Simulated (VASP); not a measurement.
# ZnIr (P-6m2) in VASP: further runs, part 2 of 2

VASP 6.6.1. Earlier steps stand in the parts before.

## (3) Single point, PBEsol

Input file INCAR:

```
ALGO     = Normal         # electronic algorithm
EDIFF    = 1E-6           # SCF threshold, eV
ENCUT    = 520            # plane-wave cutoff, eV
GGA      = PS             # functional
ISIF     = 2              # what is computed and relaxed
ISMEAR   = 0              # smearing method
LASPH    = T              # aspherical terms in the spheres
LCHARG   = F              # write CHGCAR
LREAL    = F              # projectors in reciprocal space
LWAVE    = F              # write WAVECAR
NBANDS   = 18             # bands
NELM     = 100            # most SCF steps
PREC     = Accurate       # precision mode
SIGMA    = 0.15           # smearing width, eV
```

Input file KPOINTS:

```
k-points
0
Gamma
  21 21 12
```

Input file POSCAR:

```
ZnIr
1.0
    2.6134255538      0.0000000000      0.0000000000
   -1.3067127769      2.2632929204      0.0000000000
    0.0000000000      0.0000000000      4.7020130726
Zn Ir
1 1
Direct
    0.6666666667      0.3333333333      0.5000000000
    0.0000000000      0.0000000000      0.0000000000
```

Potentials or basis: VASP PAW PBE potentials, release 64 (Zn, Ir).

Command:

```sh
cat potpaw_PBE.64/Zn/POTCAR potpaw_PBE.64/Ir/POTCAR > POTCAR
mpirun -np 1 vasp_std > vasp.out
```

OUTCAR:

```text
EDIFF = 1E-6
   ENCUT = 520
   GGA = PS
   ISIF = 2
   ISMEAR = 0
   LASPH = T
   LREAL = F
   NELM = 100
   PREC = Accurate

 ion  position               nearest neighbor table
   1  0.667  0.333  0.500-   2 2.79   2 2.79   2 2.79   2 2.79   2 2.79   2 2.79
   2  0.000  0.000  0.000-   1 2.79   1 2.79   1 2.79   1 2.79   1 2.79   1 2.79

  LATTYP: Found a hexagonal cell.
 ALAT       =     2.6134255538
 C/A-ratio  =     1.7991762060

  Lattice vectors:

 A1 = (   2.6134255538,   0.0000000000,   0.0000000000)
 A2 = (  -1.3067127769,   2.2632929204,   0.0000000000)
 A3 = (   0.0000000000,   0.0000000000,   4.7020130726)

Analysis of symmetry for initial positions (statically):
=====================================================================
 Subroutine PRICEL returns:
 Original cell was already a primitive cell.

 Routine SETGRP: Setting up the symmetry group for a
 hexagonal supercell.

 Subroutine GETGRP returns: Found 12 space group operations
 (whereof 12 operations were pure point group operations)
 out of a pool of 24 trial point group operations.
[... 157 lines left out ...]
  ---------------------------------------------------
  ext. energy  EPLUGINS =         0.00000000
  ---------------------------------------------------
  free energy    TOTEN  =       -11.36432056 eV

  energy without entropy =      -11.34907015  energy(sigma->0) =      -11.35669535

 E-fermi :   6.6221     XC(G=0): -13.2017

 val. band max:        6.6190299313   @ k =   0.0476   0.0476   0.5000
 cond. band min:       6.6226690727   @ k =   0.2381   0.0952   0.2500
 fundamental gap:      0.0036391414
 Fermi energy:         6.6220840522

 k-point     1 :       0.0000    0.0000    0.0000
  band No.  band energies     occupation
      1      -4.2308      2.00000
      2      -1.8508      2.00000
      3      -0.9515      2.00000
      4      -0.9515      2.00000
      5      -0.3596      2.00000
      6      -0.3596      2.00000
[... 481 lines left out ...]
      5      -0.4796      2.00000
      6      -0.4414      2.00000
[... 10 lines left out ...]
     17      26.0819      0.00000
     18      26.2944      0.00000

 [... further k-points ...]
[... 5 lines left out ...]
  --------------------------------------------------------------------------------------
  -------------------------------------------------------------------------------------
  Total        2.7203315      2.7203315     -3.5433105      0.0000000     -0.0000000     -0.0000000
  in kB      156.7103493    156.7103493   -204.1197657      0.0000000     -0.0000000     -0.0000000
  external PRESSURE =      36.4336443 kB  Pullay stress =       0.0000000 kB

 VOLUME and BASIS-vectors are now :
 -----------------------------------------------------------------------------
  energy-cutoff  :      520.00
  volume of cell :       27.81
      direct lattice vectors                 reciprocal lattice vectors
     2.613425554  0.000000000  0.000000000     0.382639558  0.220917052  0.000000000
    -1.306712777  2.263292920  0.000000000     0.000000000  0.441834104  0.000000000
     0.000000000  0.000000000  4.702013073     0.000000000  0.000000000  0.212674866

 POSITION                                       TOTAL-FORCE (eV/Angst)
 -----------------------------------------------------------------------------------
      1.30671      0.75443      2.35101         0.000000      0.000000      0.000000
      0.00000      0.00000      0.00000        -0.000000      0.000000      0.000000
 -----------------------------------------------------------------------------------
    total drift:                               -0.000001      0.000001      0.000000

  FREE ENERGIE OF THE ION-ELECTRON SYSTEM (eV)
  ---------------------------------------------------
  free  energy   TOTEN  =       -11.3643205562 eV

  energy  without entropy=      -11.3490701464  energy(sigma->0) =      -11.35669535
```

OSZICAR:

```text
N       E                     dE             d eps       ncg     rms          rms(c)
DAV:   1     0.129854678523E+03    0.12985E+03   -0.99383E+03 12400   0.156E+03
DAV:   2    -0.603276444949E+01   -0.13589E+03   -0.12826E+03 12112   0.318E+02
DAV:   3    -0.119831483640E+02   -0.59504E+01   -0.58675E+01 13750   0.740E+01
DAV:   4    -0.120440692950E+02   -0.60921E-01   -0.60887E-01 13932   0.652E+00
DAV:   5    -0.120449762245E+02   -0.90693E-03   -0.90690E-03 13588   0.814E-01    0.145E+01
DAV:   6    -0.114767479538E+02    0.56823E+00   -0.10549E+00 15382   0.292E+01    0.686E+00
DAV:   7    -0.113777742686E+02    0.98974E-01   -0.24406E-01 14816   0.618E+00    0.167E+00
DAV:   8    -0.113667536110E+02    0.11021E-01   -0.33077E-02 15764   0.479E+00    0.696E-01
DAV:   9    -0.113646342236E+02    0.21194E-02   -0.56799E-03 16370   0.146E+00    0.234E-01
DAV:  10    -0.113643202694E+02    0.31395E-03   -0.62074E-04 13326   0.235E-01    0.187E-02
DAV:  11    -0.113643201977E+02    0.71755E-07   -0.25240E-05 14300   0.653E-02    0.812E-03
DAV:  12    -0.113643205562E+02   -0.35858E-06   -0.14366E-06  8520   0.117E-02
   1 F= -.11364321E+02 E0= -.11356695E+02  d E =-.152504E-01
```

stdout:

```text
POSCAR found type information on POSCAR ZnIr
 POSCAR found :  2 types and       2 ions
 scaLAPACK will be used
 -----------------------------------------------------------------------------
|                                                                             |
|                                                                             |
|     You enforced a specific xc type in the INCAR file but a different       |
|     I HOPE YOU KNOW WHAT YOU ARE DOING!                                     |
|                                                                             |
 -----------------------------------------------------------------------------

 LDA part: xc-table for (Slater+PW92), standard interpolation
 POSCAR, INCAR and KPOINTS ok, starting setup
 FFT: planning ... GRIDC
 FFT: planning ... GRID_SOFT
 FFT: planning ... GRID
 WAVECAR not read
 entering main loop
```

Run time: 66 s. Hardware: 1 thread of Intel Xeon Platinum 8488C (Sapphire Rapids), shared host; peak memory 0.29 GiB.

Results:

```
Free energy            : -11.3643 eV
Pressure               : 3.6 GPa
Band gap on the k mesh : none (metal or under the smearing width)
```

Caveat: the PAW data sets were made with another functional, which shifts forces and pressure a little. Spin-orbit coupling is left out, which matters for the levels of Ir.
